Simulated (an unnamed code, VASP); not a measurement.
# Cross-check of LiC between VASP and the unnamed code, part 2 of 2

Aim: how closely do two programs agree when they are given the same cell, functional and k mesh? The cell is taken from a series of runs on this material, whose earlier steps may have relaxed, scaled, displaced or heated it; both programs get it as it stands.

VASP 6.6.1 and the unnamed code.

So far: The starting structure; VASP: zone-centre phonons, PBEsol.

### 2. VASP: zone-centre phonons, PBEsol (continued)

Level of this step: PBEsol; plane waves and PAW (Li_sv, C) (VASP).

Numbers of over 12 decimals in the logs are rounded to 6 here.

From OUTCAR (step 2):

```text
ion  position               nearest neighbor table
   1  0.738  0.238  0.500-   4 2.21   3 2.21   2 2.59
   2  0.262  0.762  0.500-   4 2.21   3 2.21   1 2.59
   3  0.130  0.000  0.130-   4 1.26   2 2.21   1 2.21
   4  0.870  0.000  0.870-   3 1.26   1 2.21   2 2.21

  LATTYP: Found a body centered orthorhombic cell.
 ALAT       =     3.6520000000
 B/A-ratio  =     1.3228915663
 C/A-ratio  =     1.4880613363

 Subroutine GETGRP returns: Found  8 space group operations
 (whereof  8 operations were pure point group operations)

The static configuration has the point symmetry D_2h.

 Found     95 irreducible k-points:

   k-points           NKPTS =     95   k-points in BZ     NKDIM =     95   number of bands    NBANDS=     13

   dimension x,y,z NGX =    36 NGY =   36 NGZ =   36
   dimension x,y,z NGXF=    72 NGYF=   72 NGZF=   72

   ENCUT  =  750.0 eV  55.12 Ry    7.42 a.u.   9.08  9.08  9.08*2*pi/ulx,y,z

   NELECT =      14.0000    total number of electrons

 k-points in reciprocal lattice and weights: Automatic mesh
   0.00000000  0.00000000  0.00000000       0.002
   0.12500000 -0.00000000  0.00000000       0.008
   0.25000000 -0.00000000  0.00000000       0.008
   0.37500000  0.00000000  0.00000000       0.008
   0.50000000 -0.00000000  0.00000000       0.004
  -0.00000000  0.12500000  0.00000000       0.008
   0.12500000  0.12500000  0.00000000       0.016
   0.25000000  0.12500000  0.00000000       0.016
   0.37500000  0.12500000  0.00000000       0.016
[...]
1.826000000 -2.415600000  2.717200000     0.273822563  0.000000000  0.184012955
     1.826000000  2.415600000 -2.717200000     0.273822563  0.206987912  0.000000000

 POSITION                                       TOTAL-FORCE (eV/Angst)
 -----------------------------------------------------------------------------------
      0.00000      2.41560      1.29491         0.000000      0.000000      0.002311
      1.82600      0.00000      1.42229        -0.000000      0.000000     -0.002311
      0.00000      0.62913      0.00000         0.000000      0.129951      0.000000
      0.00000      4.20207      0.00000        -0.000000     -0.129951     -0.000000
 -----------------------------------------------------------------------------------
    total drift:                               -0.000000      0.000000      0.000000

 MACROSCOPIC STATIC DIELECTRIC TENSOR (including local field effects in DFT)
 ------------------------------------------------------
           2.983068    -0.000000     0.000000
           0.000000     3.758990     0.000000
           0.000000     0.000000     3.219239
 ------------------------------------------------------

 PIEZOELECTRIC TENSOR (including local field effects)  for field in x, y, z        (C/m^2)
          XX          YY          ZZ          XY          YZ          ZX
  --------------------------------------------------------------------------------
  x     0.00000     0.00000     0.00000     0.00000     0.00000     0.00000
  y     0.00000     0.00000     0.00000     0.00000     0.00000     0.00000
  z     0.00000     0.00000     0.00000     0.00000     0.00000     0.00000

 BORN EFFECTIVE CHARGES (including local field effects) (in |e|, cummulative output)
 ---------------------------------------------------------------------------------
 ion    1
    1     0.96629     0.00000     0.00000
    2     0.00000     0.89957     0.00000
    3     0.00000     0.00000     0.95493
 ion    2
    1     0.96629     0.00000     0.00000
    2     0.00000     0.89957     0.00000
    3     0.00000     0.00000     0.95493
 ion    3
    1    -0.96629     0.00000     0.00000
    2    -0.00000    -0.89957     0.00000
    3     0.00000     0.00000    -0.95493
 ion    4
    1    -0.96629     0.00000     0.00000
    2     0.00000    -0.89957     0.00000
    3     0.00000     0.00000    -0.95493

 Eigenvectors and eigenvalues of the dynamical matrix
 ----------------------------------------------------

   1 f  =   56.609364 THz   355.687122 2PiTHz 1888.285119 cm-1   234.117411 meV
             X         Y         Z           dx          dy          dz
      0.000000  2.415600  1.294905     0.000000    0.000000    0.008020
      1.826000  0.000000  1.422295    -0.000000    0.000000   -0.008020
      0.000000  0.629131  0.000000     0.000000   -0.707061    0.000000
      0.000000  4.202069  0.000000    -0.000000    0.707061    0.000000

   2 f  =   13.041069 THz    81.939454 2PiTHz  435.003241 cm-1    53.933504 meV
             X         Y         Z           dx          dy          dz
      0.000000  2.415600  1.294905    -0.000000    0.000000    0.707061
      1.826000  0.000000  1.422295     0.000000    0.000000   -0.707061
      0.000000  0.629131  0.000000    -0.000000    0.008020    0.000000
      0.000000  4.202069  0.000000    -0.000000   -0.008020    0.000000

   3 f  =   12.204250 THz    76.681565 2PiTHz  407.089967 cm-1    50.472700 meV
             X         Y         Z           dx          dy          dz
      0.000000  2.415600  1.294905    -0.000000    0.563259   -0.000000
      1.826000  0.000000  1.422295    -0.000000    0.563259    0.000000
      0.000000  0.629131  0.000000    -0.000000   -0.427481    0.000000
      0.000000  4.202069  0.000000     0.000000   -0.427481   -0.000000

   4 f  =   11.966875 THz    75.190093 2PiTHz  399.171983 cm-1    49.490996 meV
             X         Y         Z           dx          dy          dz
      0.000000  2.415600  1.294905     0.000000   -0.706926    0.000000
      1.826000  0.000000  1.422295     0.000000    0.706926   -0.000000
      0.000000  0.629131  0.000000     0.000000   -0.000000   -0.015986
      0.000000  4.202069  0.000000    -0.000000   -0.000000    0.015986

   5 f  =   10.250617 THz    64.406528 2PiTHz  341.923788 cm-1    42.393128 meV
             X         Y         Z           dx          dy          dz
      0.000000  2.415600  1.294905     0.000000    0.000000    0.562132
      1.826000  0.000000  1.422295     0.000000   -0.000000    0.562132
      0.000000  0.629131  0.000000    -0.000000   -0.000000   -0.428961
      0.000000  4.202069  0.000000    -0.000000    0.000000   -0.428961

   6 f  =   10.082981 THz    63.353238 2PiTHz  336.332045 cm-1    41.699840 meV
             X         Y         Z           dx          dy          dz
      0.000000  2.415600  1.294905     0.561940   -0.000000   -0.000000
      1.826000  0.000000  1.422295     0.561940   -0.000000   -0.000000
      0.000000  0.629131  0.000000    -0.429213   -0.000000    0.000000
      0.000000  4.202069  0.000000    -0.429213   -0.000000    0.000000

   7 f  =    9.399563 THz    59.059196 2PiTHz  313.535674 cm-1    38.873452 meV
             X         Y         Z           dx          dy          dz
      0.000000  2.415600  1.294905     0.000000   -0.000000    0.000000
      1.826000  0.000000  1.422295     0.000000   -0.000000    0.000000
      0.000000  0.629131  0.000000    -0.707107   -0.000000    0.000000
      0.000000  4.202069  0.000000     0.707107   -0.000000   -0.000000

   8 f  =    8.771328 THz    55.111878 2PiTHz  292.580001 cm-1    36.275281 meV
             X         Y         Z           dx          dy          dz
      0.000000  2.415600  1.294905     0.707107   -0.000000    0.000000
      1.826000  0.000000  1.422295    -0.707107   -0.000000   -0.000000
      0.000000  0.629131  0.000000     0.000000    0.000000   -0.000000
      0.000000  4.202069  0.000000    -0.000000    0.000000    0.000000

   9 f  =    7.735387 THz    48.602872 2PiTHz  258.024747 cm-1    31.990977 meV
             X         Y         Z           dx          dy          dz
      0.000000  2.415600  1.294905    -0.000000    0.015986    0.000000
      1.826000  0.000000  1.422295    -0.000000   -0.015986    0.000000
      0.000000  0.629131  0.000000    -0.000000    0.000000   -0.706926
      0.000000  4.202069  0.000000     0.000000    0.000000    0.706926

  10 f/i=    0.000973 THz     0.006111 2PiTHz    0.032441 cm-1     0.004022 meV
             X         Y         Z           dx          dy          dz
      0.000000  2.415600  1.294905     0.429213   -0.000000    0.000000
      1.826000  0.000000  1.422295     0.429213   -0.000000    0.000000
      0.000000  0.629131  0.000000     0.561940   -0.000000    0.000000
      0.000000  4.202069  0.000000     0.561940   -0.000000    0.000000

  11 f/i=    0.005578 THz     0.035048 2PiTHz    0.186067 cm-1     0.023069 meV
             X         Y         Z           dx          dy          dz
      0.000000  2.415600  1.294905    -0.000000   -0.000000    0.428961
      1.826000  0.000000  1.422295    -0.000000   -0.000000    0.428961
      0.000000  0.629131  0.000000    -0.000000   -0.000000    0.562132
      0.000000  4.202069  0.000000    -0.000000   -0.000000    0.562132

  12 f/i=    0.038751 THz     0.243479 2PiTHz    1.292591 cm-1     0.160261 meV
             X         Y         Z           dx          dy          dz
      0.000000  2.415600  1.294905     0.000000    0.427481    0.000000
      1.826000  0.000000  1.422295     0.000000    0.427481    0.000000
      0.000000  0.629131  0.000000     0.000000    0.563259    0.000000
      0.000000  4.202069  0.000000     0.000000    0.563259    0.000000

 MACROSCOPIC STATIC DIELECTRIC TENSOR IONIC CONTRIBUTION
 ------------------------------------------------------
           3.828137    -0.000000    -0.000000
          -0.000000     2.268385     0.000000
          -0.000000     0.000000     3.618252
 ------------------------------------------------------

 ELASTIC MODULI CONTR FROM IONIC RELAXATION (kBar)
 Direction    XX          YY          ZZ          XY          YZ          ZX
 --------------------------------------------------------------------------------
 XX          -9.3875     57.7312      9.7705      0.0000      0.0000     -0.0000
 YY          57.7312  -3504.8403     47.2163     -0.0000      0.0000      0.0000
 ZZ           9.7705     47.2163    -13.8246     -0.0000     -0.0000      0.0000
 XY           0.0000     -0.0000     -0.0000    -13.5156      0.0000     -0.0000
 YZ           0.0000      0.0000     -0.0000      0.0000   -149.5186      0.0000
 ZX          -0.0000      0.0000      0.0000     -0.0000      0.0000    -26.6445
 --------------------------------------------------------------------------------

 PIEZOELECTRIC TENSOR IONIC CONTR  for field in x, y, z        (C/m^2)
          XX          YY          ZZ          XY          YZ          ZX
  --------------------------------------------------------------------------------
  x    -0.00000    -0.00000     0.00000    -0.00000    -0.00000    -0.00000
  y     0.00000    -0.00000     0.00000    -0.00000     0.00000    -0.00000
  z     0.00000    -0.00000     0.00000    -0.00000    -0.00000     0.00000
```

The gap is read on the k-mesh alone, so it is an upper bound where the band edges lie off the mesh. Energies printed during the response cycles are not total energies of the cell. The PAW data sets were made with PBE, which is usual practice but a small mismatch for other functionals.

### 3. The unnamed code: zone-centre phonons, PBEsol

The unnamed code runs on its default PAW (the set named soft_2) files.

The same cell, functional and mesh now go to the unnamed code, which takes its cutoff from its data sets.

File input.yaml:

```yaml
crystal:
  lattice:
    - [-1.826, 2.4156, 2.7172]
    - [1.826, -2.4156, 2.7172]
    - [1.826, 2.4156, -2.7172]
  atoms:
    - { symbol: Li, position: [0.7382793381, 0.2382793381, 0.5] }
    - { symbol: Li, position: [0.2617206619, 0.7617206619, 0.5] }
    - { symbol: C, position: [0.1302225076, 0.0, 0.1302225076] }
    - { symbol: C, position: [0.8697774924, 0.0, 0.8697774924] }
kpoints:
  mp_grid: { grid: [8, 8, 8] }
hamiltonian:
  xc: pbesol
scf:
  occupations: { method: fixed }
output:
  eigenvalues: true
phonons:
  method: dfpt
  dielectric: true
  rigid_motions: translations
```

The run is started by

```sh
$ dft run input.yaml --threads 2 --pin off --max-ram 5120MiB --backend cpu --events-out ev --progress --plain --runs-dir out
```

What it wrote:

```text
Engine: dft, aarch64-unknown-linux-gnu
Pseudopotentials: kind: paw
Pseudopotential: Li, paw, valence charge 3, recommended cutoff 420 eV (normal), Li.paw
Pseudopotential: C, paw, valence charge 4, recommended cutoff 420 eV (normal), C.paw
Functional definition: PBEsol
  exchange = pbesol_x
  correlation = pbesol_c
Crystal: 4 atoms, lattice volume = 47.941 Å³
Basis set: ecut = 420 eV, 923 PW (Γ), exchange–correlation on 60×60×60 points (8 copies of the dense FFT grid, shifted against one another)
Bands: 11, of which v1, the nominal top of the filled ones, is band 7 counted from 1 (6 counted from 0)
Symmetry: 8 space group operations
k-points: 260 of 512 (irreducible under 1 space group operation, time reversal used)
Non-local potential: Li, projectors of the file, l = 0: 3, l = 1: 2, l = 2: 1
Non-local potential: C, projectors of the file, l = 0: 2, l = 1: 2, l = 2: 1
PAW form: soft (Blöchl's): semilocal exchange-correlation on the pseudo side does not see the compensation charge
PAW frozen core: C, regenerated for the run's functional, and the local potential with it (the file was generated under x = pbe(κ = 0.804, μ = 0.219515), c = pbe(β = 0.066725))
PAW one-centre angular grid: Li, 110 points (default); XC on 64 Gauss nodes
PAW one-centre angular grid: C, 110 points (default); XC on 64 Gauss nodes
Initial density: superposition of atomic densities (neutral atoms: chi_scale 0, normalization atom), corrected by the library's trained network
Initial wavefunctions: pseudopotential atomic-orbital guess
Functional: x = pbesol(κ = 0.804, μ = 0.123457), c = pbesol(β = 0.046)
SCF iter   1: F=—  HF=-899.107339 eV  |F-HF|=—  |Δ(HF+E_count)|=         —  Δρ=5.65e-3  dr2=1.95e-2  ethr=1.77e-3  ⟨swp⟩=3.2  Hψ=13885  notcnv=0  defer=491
preconditioner: auto → none  [insulator: Δε(μ)=3.177 eV  Ē_g=10.834 eV  n_scr=12 (ndim 8)  ℏωp=17.0 eV  f_vac=0.014  ε∞_Penn≈3.5]
SCF iter   2: F=—  HF=-899.101873 eV  |F-HF|=—  |Δ(HF+E_count)|=   5.47e-3  Δρ=1.34e-3  dr2=5.60e-4  ethr=1.39e-4  ⟨swp⟩=2.5  Hψ=6422  notcnv=0  defer=520
SCF iter   3: F=—  HF=-899.101916 eV  |F-HF|=—  |Δ(HF+E_count)|=   4.29e-5  Δρ=5.01e-4  dr2=8.14e-5  ethr=4.00e-6  ⟨swp⟩=2.1  Hψ=5136  notcnv=0  defer=520
SCF iter   4: F=—  HF=-899.102016 eV  |F-HF|=—  |Δ(HF+E_count)|=   1.00e-4  Δρ=8.86e-5  dr2=1.78e-6  ethr=5.82e-7  ⟨swp⟩=2.0  Hψ=4685  notcnv=0  defer=409
SCF iter   5: F=—  HF=-899.102021 eV  |F-HF|=—  |Δ(HF+E_count)|=   4.69e-6  Δρ=1.25e-5  dr2=8.57e-8  ethr=1.27e-8  ⟨swp⟩=2.0  Hψ=3895  notcnv=0
SCF iter   6: F=—  HF=-899.102021 eV  |F-HF|=—  |Δ(HF+E_count)|=   1.03e-7  Δρ=1.54e-6  dr2=5.36e-10  ethr=6.12e-10  ⟨swp⟩=2.0  Hψ=4118  notcnv=0
SCF iter   7: F=-899.102021 eV  HF=-899.102021 eV  |F-HF|=8.75e-12  |Δ(HF+E_count)|=  4.41e-10  Δρ=2.65e-7  dr2=2.31e-11  ethr=1.00e-12  ⟨swp⟩=7.1  Hψ=15349  notcnv=0
SCF 1 converged in 7 iterations: F = -899.102021 eV  dr2 = 2.31e-11
  greatest PAW one-centre occupation: 1.000 electrons in one spin orbital (limit 2), on the Li atom at site 1 (counted from 0), in its partial waves of l = 0
NSCF: frozen V_eff on 4 k-points
DFPT response loops at Γ: preconditioner auto → none (the input reference at scf.mixing.eps_inf says where Resta's filter doesn't serve); β = 0.50; Broyden in place of MSR1
SCF converged after 7 iterations
Free energy (F): -899.102021 eV
Harris-Foulkes:  -899.102021 eV  (|F-HF|=8.75e-12)
Internal energy: -899.102021 eV  (E = F + TS)
E sigma→0 (E₀):  -899.102021 eV
Fermi energy:    0.925652 eV
--- Per-component energies (eV) ---
  E_band       = -195.010904
  E_kinetic    = 216.318119
  E_local      = -534.403379  (includes V_loc(G=0)·N_el)
  E_nonlocal   = -9.891254
  E_hartree    = 156.289035
  E_xc         = -114.735476
  E_vxc        = -143.573762  (∫ρ·V_xc dr)
  E_paw        = -229.210309  (= ΣΔE_a)
  E_vpaw       = -36.038789  (= ΣTr[D̂ρ^β])
  E_aug_tail   = 0.000046  (compensation charges beyond the density's cutoff)
  E_ewald      = -383.511004
  E_core_change = 0.042201  (= ΣΔE_core)
  E_smearing   = -0.000000  (= −TS)
  E_closure    = -0.000000  (closes the sum)
  Σ components = -899.102021   (vs F -899.102021, Δ=0.00e0)
--- Band table (eV; the first three rows and the last of 260) ---
  k-point 0: bands = [... 3 lower, -1.2877, -0.9530, 0.4892, 0.6106, 4.1646, 7.3361, 8.3658, 10.5389]
  k-point 1: bands = [... 3 lower, -1.7380, -0.5077, 0.2929, 0.4298, 4.4915, 6.8054, 8.6372, 10.3246]
  k-point 2: bands = [... 3 lower, -2.1571, -0.5018, -0.1013, 0.4352, 5.2398, 5.6043, 9.2987, 10.6175]
  k-point 259: bands = [... 3 lower, -2.9883, -1.2266, -0.2311, 0.0239, 7.8950, 8.4845, 8.5418, 10.1252]
--- Phonons (Γ-DFPT): 6 representative perturbations + reference, on 260 of 512 k-points (Σ response iterations 18) ---
  k mesh reduced under 1 symmetry operation, with k and −k counted as one. Each operation leaves every solved perturbation unchanged. A smaller set is not considered because the run solves the response to a homogeneous field
  ASR residual: 2.628e-4 → 0.000e0 eV/Å²; symmetrization residual: 5.891e-7 eV/Å²
  ASR residual per site (eV/Å²): 1.47e-5 1.47e-5 2.63e-4 2.63e-4
  Γ frequencies (cm⁻¹): 0.00 0.00 0.00 266.29 289.37 320.43 334.45 339.18 392.93 403.95 434.57 1879.96
  ε∞ (high-frequency dielectric tensor):
        2.973918    -0.000000    -0.000000
       -0.000000     3.754628     0.000000
       -0.000000     0.000000     3.210013
  ε⁰ (static dielectric tensor: ions relaxed, cell fixed):
        6.877291    -0.000000    -0.000000
       -0.000000     6.078922    -0.000000
       -0.000000    -0.000000     6.911002
  ε⁰ − ε∞ (ionic part):
        3.903373    -0.000000    -0.000000
       -0.000000     2.324294    -0.000000
       -0.000000    -0.000000     3.700989
  softest optical mode at Γ: 266.29 cm⁻¹; the repairs (sum rule, projections) moved no ω² at Γ by more than (2.50 cm⁻¹)²
  Born effective charges Z* (e; rows j = field, columns β = displacement):
    site 0:
         0.96724   -0.00000   -0.00000
        -0.00000    0.90148    0.00000
        -0.00000    0.00000    0.95514
    site 1:
         0.96724   -0.00000   -0.00000
        -0.00000    0.90148    0.00000
        -0.00000    0.00000    0.95514
    site 2:
        -0.96724    0.00000    0.00000
         0.00000   -0.90148   -0.00000
         0.00000   -0.00000   -0.95514
    site 3:
        -0.96724    0.00000    0.00000
         0.00000   -0.90148   -0.00000
         0.00000   -0.00000   -0.95514
  Z* charge neutrality: 2.574e-5 e pre-enforcement
  k-mesh period / interband length: 32.5 Å / 1.28 Å = 25.34 at k = (0.0000, 0.0000, 0.0000), direct gap 3.554 eV — 14 or more, which is no proof of convergence
  optical modes at Γ without the LO–TO term, one row a degenerate level:
      ω (cm⁻¹)  modes    IR ((D/Å)²/amu)
        266.29      1             0.0000
        289.37      1             0.0000
        320.43      1             0.0000
[...]
optical modes at Γ + LO–TO along q̂ = [1.0000, 0.0000, 0.0000]:
      ω (cm⁻¹)  modes    IR ((D/Å)²/amu)
[...]
optical modes at Γ + LO–TO along q̂ = [0.0000, 1.0000, 0.0000]:
      ω (cm⁻¹)  modes    IR ((D/Å)²/amu)
[...]
optical modes at Γ + LO–TO along q̂ = [0.0000, 0.0000, 1.0000]:
      ω (cm⁻¹)  modes    IR ((D/Å)²/amu)
[...]
289.37      1             0.0000
        320.43      1             0.0000
        334.45      1             9.8142
        392.93      1             0.0000
        403.95      1             8.5251
        434.57      1             0.0000
        497.67      1             9.5701
       1879.96      1             0.0000
```

Run time: 59 s. Hardware: 2 threads of Arm Neoverse V2, shared host.

### 4. Differences

Known differences besides the potentials themselves: fixed occupations in the unnamed code, narrow Gaussian smearing in VASP; the cutoff is 420 eV in the unnamed code and 750 eV in VASP; the unnamed code makes its cores anew for this functional, VASP keeps those of its PBE data sets. Total energies have different zeros and are not compared.

Compared:

| quantity | unnamed code | VASP | difference |
| --- | --- | --- | --- |
| ε∞ xx | 2.97 | 2.98 | -0.31 % |
| ε∞ yy | 3.75 | 3.76 | -0.12 % |
| ε∞ zz | 3.21 | 3.22 | -0.29 % |
| Born charge of Li1 (mean of the diagonal) (e) | 0.94 | 0.94 | 0.00 |
| Born charge of C3 (mean of the diagonal) (e) | -0.94 | -0.94 | 0.00 |
| optical mode 1 (cm⁻¹) | 266.3 | 258.0 | +3.20 % |
| optical mode 2 (cm⁻¹) | 289.4 | 292.6 | -1.10 % |
| optical mode 3 (cm⁻¹) | 320.4 | 313.5 | +2.20 % |
| optical mode 4 (cm⁻¹) | 334.4 | 336.3 | -0.56 % |
| optical mode 5 (cm⁻¹) | 339.2 | 341.9 | -0.80 % |
| optical mode 6 (cm⁻¹) | 392.9 | 399.2 | -1.56 % |
| optical mode 7 (cm⁻¹) | 403.9 | 407.1 | -0.77 % |
| optical mode 8 (cm⁻¹) | 434.6 | 435.0 | -0.10 % |
| optical mode 9 (cm⁻¹) | 1880.0 | 1888.3 | -0.44 % |

Modes are paired by rising frequency, not by their patterns, so a pair may set unlike modes beside each other; they are those without the splitting of longitudinal modes.

### 5. What came out

```json
{"r.m.s. difference of the optical zone-centre modes, each program's sorted by frequency (zone-centre phonons, PBEsol)": "5.3 cm⁻¹", "difference in optical mode 1 (zone-centre phonons, PBEsol)": "+3.2 %"}
```

In words: The r.m.s. difference of the optical zone-centre modes, each program's sorted by frequency is 5.3 cm⁻¹ (zone-centre phonons, PBEsol). Among the rows given in per cent, the largest difference of the zone-centre phonons, PBEsol pair is in optical mode 1, +3.2 %. How closely two codes agree says nothing of how well the functional describes the real material.

[Lines on the potential files, build, host, timing and source positions are cut from VASP's logs without a mark.]

[Logs are printed without paths, hosts, clocks, repeated set-up lines and the standing remarks that a program may print on its own settings, such as how far it seeks lower states.]

[Hosts, paths, dates, database ids (printed as entryN), source tags and the programs' standing remarks are cut or masked in the printed files.]

[VASP runs that did not converge can be left out without a line of their own.]
